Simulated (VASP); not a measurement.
# RbCl (Fm-3m) in VASP: single point with LDA

Aim: the single point of RbCl with LDA.

All numbers are computed with VASP 6.6.1; they aren't measurements. Logs are shortened: lines on timing, memory, paths and dates and some standing lists are left out, and cuts for length are marked.

**1. The cell of the first run**

The structure is cubic, space group Fm-3m (No. 225). The conventional cell has a = 6.345 Å, b = 6.345 Å, c = 6.345 Å, α = 90.00°, β = 90.00°, γ = 90.00°. Within 4.2 Å of Rb (site symmetry m-3m) lie 6 Cl at 3.17 Å. Within 4.2 Å of Cl (site symmetry m-3m) lie 6 Rb at 3.17 Å.

**2. Single point, LDA (volume scaled by 0.985)**

INCAR reads:

```
SYSTEM = RbCl
PREC     = Accurate       ! precision mode
ENCUT    = 520            ! plane-wave cutoff, eV
EDIFF    = 1E-6           ! SCF threshold, eV
ISMEAR   = 0              ! smearing method
SIGMA    = 0.01           ! smearing width, eV
LREAL    = .False.        ! projectors in reciprocal space
LASPH    = .True.         ! aspherical terms in the spheres
NELM     = 60             ! most SCF steps
ALGO     = Normal         ! electronic algorithm
ISIF     = 2              ! what is computed and relaxed
LWAVE    = .False.        ! write WAVECAR
LCHARG   = .False.        ! write CHGCAR
NBANDS   = 15             ! bands
```

KPOINTS reads:

```
regular mesh
0
Gamma
  8 8 8
  0 0 0
```

POSCAR reads:

```
RbCl
1.0
    0.0000000000      3.1725181369      3.1725181369
    3.1725181369      0.0000000000      3.1725181369
    3.1725181369      3.1725181369      0.0000000000
Rb Cl
1 1
Direct
    0.0000000000      0.0000000000      0.0000000000
    0.5000000000      0.5000000000      0.5000000000
```

Potentials or basis: VASP PAW LDA potentials, release 64 (Rb_sv, Cl).

Command:

```
$ cat potpaw_LDA.64/Rb_sv/POTCAR potpaw_LDA.64/Cl/POTCAR > POTCAR
$ mpirun -np 1 vasp_std > vasp.out
```

OUTCAR:

```text
SYSTEM = RbCl
   PREC = Accurate
   ENCUT = 520
   EDIFF = 1E-6
   ISMEAR = 0
   LREAL = .False.
   LASPH = .True.
   NELM = 60
   ISIF = 2

 ion  position               nearest neighbor table
   1  0.000  0.000  0.000-   2 3.17   2 3.17   2 3.17   2 3.17   2 3.17   2 3.17
   2  0.500  0.500  0.500-   1 3.17   1 3.17   1 3.17   1 3.17   1 3.17   1 3.17

  LATTYP: Found a face centered cubic cell.
 ALAT       =     6.3450362738

  Lattice vectors:

 A1 = (   0.0000000000,   3.1725181369,   3.1725181369)
 A2 = (   3.1725181369,   0.0000000000,   3.1725181369)
 A3 = (   3.1725181369,   3.1725181369,   0.0000000000)

Analysis of symmetry for initial positions (statically):
=====================================================================
 Subroutine PRICEL returns:
 Original cell was already a primitive cell.

 Routine SETGRP: Setting up the symmetry group for a
 face centered cubic supercell.

 Subroutine GETGRP returns: Found 48 space group operations
 (whereof 48 operations were pure point group operations)
 out of a pool of 48 trial point group operations.

The static configuration has the point symmetry O_h .

Analysis of symmetry for dynamics (positions and initial velocities):
=====================================================================
 Subroutine PRICEL returns:
 Original cell was already a primitive cell.

 Routine SETGRP: Setting up the symmetry group for a
 face centered cubic supercell.

 Subroutine GETGRP returns: Found 48 space group operations
 (whereof 48 operations were pure point group operations)
 out of a pool of 48 trial point group operations.

The dynamic configuration has the point symmetry O_h .

 Subroutine INISYM returns: Found 48 space group operations
 (whereof 48 operations are pure point group operations),
 and found     1 'primitive' translations

----------------------------------------------------------------------------------------

                                     Primitive cell

  volume of cell :      63.8620

  direct lattice vectors                    reciprocal lattice vectors
     0.000000000  3.172518137  3.172518137    -0.157603512  0.157603512  0.157603512
     3.172518137  0.000000000  3.172518137     0.157603512 -0.157603512  0.157603512
     3.172518137  3.172518137  0.000000000     0.157603512  0.157603512 -0.157603512

  length of vectors
     4.486618176  4.486618176  4.486618176     0.272977290  0.272977290  0.272977290

  position of ions in fractional coordinates (direct lattice)
     0.000000000  0.000000000  0.000000000
     0.500000000  0.500000000  0.500000000

  ion indices of the primitive-cell ions
   primitive index   ion index
                 1           1
                 2           2

----------------------------------------------------------------------------------------

 KPOINTS: regular mesh

Automatic generation of k-mesh.
 Grid dimensions read from file:
 generate k-points for:    8    8    8

 Generating k-lattice:

  Cartesian coordinates                     Fractional coordinates (reciprocal lattice)
    -0.019700439  0.019700439  0.019700439     0.125000000  0.000000000  0.000000000
     0.019700439 -0.019700439  0.019700439     0.000000000  0.125000000  0.000000000
     0.019700439  0.019700439 -0.019700439     0.000000000  0.000000000  0.125000000

  Length of vectors
     0.034122161  0.034122161  0.034122161

  Shift w.r.t. Gamma in fractional coordinates (k-lattice)
     0.000000000  0.000000000  0.000000000

 Subroutine IBZKPT returns following result:
 ===========================================

 Found     29 irreducible k-points:

 Following reciprocal coordinates:
            Coordinates               Weight
  0.000000  0.000000  0.000000      1.000000
  0.125000  0.000000  0.000000      8.000000
  0.250000  0.000000  0.000000      8.000000
  0.375000  0.000000  0.000000      8.000000
  0.500000  0.000000  0.000000      4.000000
  0.125000  0.125000  0.000000      6.000000
[... 16 lines left out ...]
  0.500000  0.250000  0.125000     48.000000
 -0.375000  0.250000  0.125000     24.000000
 [... further k-points ...]
   k-points           NKPTS =     29   k-points in BZ     NKDIM =     29   number of bands    NBANDS=     15
   number of dos      NEDOS =    301   number of ions     NIONS =      2
   total plane-waves  NPLWV =  46656
   dimension x,y,z NGX =    36 NGY =   36 NGZ =   36
   dimension x,y,z NGXF=    72 NGYF=   72 NGZF=   72
   ions per type =               1   1
   NGX,Y,Z   is equivalent  to a cutoff of  13.34, 13.34, 13.34 a.u.
   NGXF,Y,Z  is equivalent  to a cutoff of  26.68, 26.68, 26.68 a.u.
 SYSTEM =  RbCl
   PREC   = accura    normal or accurate (medium, high low for compatibility)
   ISTART =      0    job   : 0-new  1-cont  2-samecut
   ICHARG =      2    charge: 1-file 2-atom 10-const
   ISPIN  =      1    spin polarized calculation?
   LNONCOLLINEAR =      F non collinear calculations
   LSORBIT =      F    spin-orbit coupling
   LASPH  =      T    aspherical Exc in radial PAW
   ENCUT  =  520.0 eV  38.22 Ry    6.18 a.u.   8.34  8.34  8.34*2*pi/ulx,y,z
   NELM   =     60;   NELMIN=  2; NELMDL= -5     # of ELM steps
   EDIFF  = 0.1E-05   stopping-criterion for ELM
   LREAL  =      F    real-space projection
   EDIFFG = 0.1E-04   stopping-criterion for IOM
   NSW    =      0    number of steps for IOM
   IBRION =     -1    ionic relax: 0-MD 1-quasi-New 2-CG
   NFREE  =      0    steps in history (QN), initial steepest desc. (CG)
   ISIF   =      2    stress and relaxation
   ISYM   =      2    0-nonsym 1-usesym 2-fastsym
   POTIM  = 0.5000    time-step for ionic-motion
   TEBEG  =    0.0;   TEEND  =   0.0 temperature during run
   PSTRESS=    0.0 pullay stress
   NELECT =      16.0000    total number of electrons
   NUPDOWN=      -1.0000    fix difference up-down
   EMIN   =  10.00;   EMAX   =-10.00  energy-range for DOS
   EFERMI =   0.00;   METHOD = LEGACY
   ISMEAR =     0;   SIGMA  =   0.01  broadening in eV -4-tet -1-fermi 0-gaus
   EFERMI_NEDOS =   21; number of points for ismear=-14 and -15
   IALGO  =     38    algorithm
   IMIX   =      4    mixing-type and parameters
     AMIX     =   0.40;   BMIX     =  1.00
     AMIX_MAG =   1.60;   BMIX_MAG =  1.00
  volume/ion in A,a.u.               =      31.93       215.48
  Fermi-wavevector in a.u.,A,eV,Ry     =   1.032050  1.950292 14.491934  1.065127
  Thomas-Fermi vector in A             =   2.166228
   LORBIT       =      0    0 simple, 1 ext, 2 COOP (PROOUT), +10 PAW based schemes
   GGA     = CA    functional components
   LHFCALC =     F    Hartree Fock is set to
   AEXX    =    0.0000 exact exchange contribution
   IVDW    =     0    specifies the selected vdW correction
   LEPSILON=     F    determine dielectric tensor
   LRPA    =     F    only Hartree local field effects (RPA)
 non-spin polarized calculation
 Gauss-broadening in eV      SIGMA  =   0.01
  energy-cutoff  :      520.00
  volume of cell :       63.86
 maximum number of plane-waves:      1759
 NGX is ok and might be reduce to    36
   NGX = 17   NGY = 17   NGZ = 17

 number of electron      15.9999998 magnetization

 Free energy of the ion-electron system (eV)
  ---------------------------------------------------
  ext. energy  EPLUGINS =         0.00000000
  ---------------------------------------------------
  free energy    TOTEN  =        -7.26597070 eV

  energy without entropy =       -7.26597070  energy(sigma->0) =       -7.26597070

 E-fermi :  -1.5641     XC(G=0):  -8.3554

 val. band max:       -1.6906288402   @ k =   0.0000   0.0000   0.0000
 cond. band min:       3.2165671473   @ k =   0.0000   0.0000   0.0000
 fundamental gap:      4.9071959874
 Fermi energy:        -1.5640619361

 k-point     1 :       0.0000    0.0000    0.0000
  band No.  band energies     occupation
      1     -25.2429      2.00000
      2     -13.7042      2.00000
      3      -9.3559      2.00000
      4      -9.3559      2.00000
      5      -9.3559      2.00000
      6      -1.6906      2.00000
      7      -1.6906      2.00000
      8      -1.6906      2.00000
      9       3.2166      0.00000
     10       6.0585      0.00000
     11       6.0585      0.00000
     12       6.0585      0.00000
     13       7.1867      0.00000
     14       7.1867      0.00000
     15      10.1984      0.00000

 k-point     2 :       0.1250    0.0000    0.0000
  band No.  band energies     occupation
      1     -25.2385      2.00000
      2     -13.7214      2.00000
      3      -9.3582      2.00000
      4      -9.3582      2.00000
      5      -9.3465      2.00000
      6      -1.8985      2.00000
      7      -1.7661      2.00000
      8      -1.7661      2.00000
      9       3.6391      0.00000
     10       5.9266      0.00000
     11       6.2798      0.00000
     12       6.2798      0.00000
     13       7.4702      0.00000
     14       7.4702      0.00000
     15      10.9179      0.00000

 k-point     3 :       0.2500    0.0000    0.0000
  band No.  band energies     occupation
      1     -25.2279      2.00000
      2     -13.7626      2.00000
      3      -9.3637      2.00000
      4      -9.3637      2.00000
      5      -9.3241      2.00000
      6      -2.3227      2.00000
      7      -1.9390      2.00000
      8      -1.9390      2.00000
      9       4.6432      0.00000
     10       5.8417      0.00000
     11       6.9203      0.00000
     12       6.9203      0.00000
     13       8.2399      0.00000
     14       8.2399      0.00000
     15      12.3728      0.00000

 k-point     4 :       0.3750    0.0000    0.0000
  band No.  band energies     occupation
      1     -25.2172      2.00000
      2     -13.8034      2.00000
      3      -9.3690      2.00000
      4      -9.3690      2.00000
      5      -9.3021      2.00000
      6      -2.6778      2.00000
      7      -2.1006      2.00000
      8      -2.1006      2.00000
      9       5.6426      0.00000
     10       6.0755      0.00000
     11       7.8824      0.00000
     12       7.8824      0.00000
     13       9.2418      0.00000
     14       9.2418      0.00000
     15      11.3140      0.00000
[... 307 lines left out ...]
 k-point    22 :       0.3750    0.2500    0.1250
  band No.  band energies     occupation
      1     -25.2203      2.00000
      2     -13.7518      2.00000
      3      -9.4685      2.00000
      4      -9.3869      2.00000
      5      -9.3468      2.00000
      6      -2.4496      2.00000
      7      -1.9898      2.00000
      8      -1.8067      2.00000
      9       5.1152      0.00000
     10       5.1884      0.00000
     11       7.5922      0.00000
     12       8.0292      0.00000
     13       8.1704      0.00000
     14       9.0763      0.00000
     15      11.4297      0.00000

 k-point    23 :       0.5000    0.2500    0.1250
  band No.  band energies     occupation
      1     -25.2120      2.00000
      2     -13.7581      2.00000
      3      -9.5133      2.00000
      4      -9.4429      2.00000
      5      -9.3394      2.00000
      6      -2.5047      2.00000
      7      -2.1017      2.00000
      8      -1.9203      2.00000
      9       5.4529      0.00000
     10       5.9344      0.00000
     11       8.1038      0.00000
     12       8.3293      0.00000
     13       9.0431      0.00000
     14       9.6016      0.00000
     15      10.5851      0.00000

 k-point    24 :      -0.3750    0.2500    0.1250
  band No.  band energies     occupation
      1     -25.2085      2.00000
      2     -13.7606      2.00000
      3      -9.5146      2.00000
      4      -9.4889      2.00000
      5      -9.3312      2.00000
      6      -2.5182      2.00000
      7      -2.0779      2.00000
      8      -2.0462      2.00000
      9       5.9046      0.00000
     10       6.0742      0.00000
     11       8.2524      0.00000
     12       8.4234      0.00000
     13       9.2558      0.00000
     14      10.3899      0.00000
     15      10.4671      0.00000

 [... further k-points ...]
[... 5 lines left out ...]
  --------------------------------------------------------------------------------------
  -------------------------------------------------------------------------------------
  Total        0.1607284      0.1607284      0.1607284      0.0000000      0.0000000      0.0000000
  in kB        4.0323749      4.0323749      4.0323749      0.0000000      0.0000000      0.0000000
  external PRESSURE =       4.0323749 kB  Pullay stress =       0.0000000 kB

 VOLUME and BASIS-vectors are now :
 -----------------------------------------------------------------------------
  energy-cutoff  :      520.00
  volume of cell :       63.86
      direct lattice vectors                 reciprocal lattice vectors
     0.000000000  3.172518137  3.172518137    -0.157603512  0.157603512  0.157603512
     3.172518137  0.000000000  3.172518137     0.157603512 -0.157603512  0.157603512
     3.172518137  3.172518137  0.000000000     0.157603512  0.157603512 -0.157603512

 POSITION                                       TOTAL-FORCE (eV/Angst)
 -----------------------------------------------------------------------------------
      0.00000      0.00000      0.00000        -0.000000     -0.000000     -0.000000
      3.17252      3.17252      3.17252         0.000000      0.000000      0.000000
 -----------------------------------------------------------------------------------
    total drift:                                0.000000      0.000000      0.000000

  FREE ENERGIE OF THE ION-ELECTRON SYSTEM (eV)
  ---------------------------------------------------
  free  energy   TOTEN  =        -7.2659706989 eV

  energy  without entropy=       -7.2659706989  energy(sigma->0) =       -7.26597070
```

Run time: 12 s. Hardware: 1 thread of Intel Xeon 6975P-C (Granite Rapids), shared host; peak memory 0.18 GiB.

What came out:

| Property | Result |
| --- | --- |
| Free energy | -7.2660 eV |
| Pressure | 0.4 GPa |
| Band gap on the k mesh | 4.91 eV, direct |

Levels at points of the mesh, in eV from the valence-band top:
| k point | band 4 | band 5 | band 6 | band 7 | band 8 | band 9 | band 10 | band 11 | band 12 | band 13 |
| --- | --- | --- | --- | --- | --- | --- | --- | --- | --- | --- |
| (0.00, 0.00, 0.00) | -7.67 | -7.67 | 0.00 | 0.00 | 0.00 | 4.91 | 7.75 | 7.75 | 7.75 | 8.88 |
| (0.50, 0.00, 0.00) | -7.68 | -7.60 | -1.12 | -0.47 | -0.47 | 7.70 | 8.02 | 10.30 | 10.30 | 11.46 |
| (0.50, 0.50, 0.00) | -7.83 | -7.83 | -0.31 | -0.09 | -0.09 | 5.73 | 8.22 | 9.89 | 10.14 | 10.69 |

 A k mesh can miss the band edges.
